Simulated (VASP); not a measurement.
Li15Pt8 (a cell with a defect), 23 atoms in the cell. The cell holds a defect, 23 atoms: a = 8.396 Å, b = 8.396 Å, c = 5.307 Å, α = 90.00°, β = 90.00°, γ = 120.00°. 

| Property | Result |
| --- | --- |
| Program | VASP 6.6.1 |
| Task | single point |
| Functional | PBE |
| Potentials or basis | VASP PAW PBE potentials, release 64 (Li_sv, Pt) |
| Cutoff | 520 eV |
| k mesh | 2 × 2 × 3 |
| Occupations | gaussian, width 0.1 eV |
| Spin | no spin polarisation |
| Dipole correction | no |
| Further INCAR settings | LREAL = Auto; ALGO = Fast; EDIFF = 1e-06; NBANDS = 80 |

Potentials or basis: VASP PAW PBE potentials, release 64 (Li_sv, Pt).

Run with:

```console
$ cat potpaw_PBE.64/Li_sv/POTCAR potpaw_PBE.64/Pt/POTCAR > POTCAR
$ mpirun -np 1 vasp_std > vasp.out
```

Hardware: 1 thread of Intel(R) Xeon(R) Platinum 8488C (Sapphire Rapids), on a shared host.

Task: Estimate the wall time of this run.

Result: Wall time 13 min on 1 thread of Intel(R) Xeon(R) Platinum 8488C (Sapphire Rapids), with other jobs on the host, peak memory 0.47 GiB. Counts: scf iterations 35, k points 8.
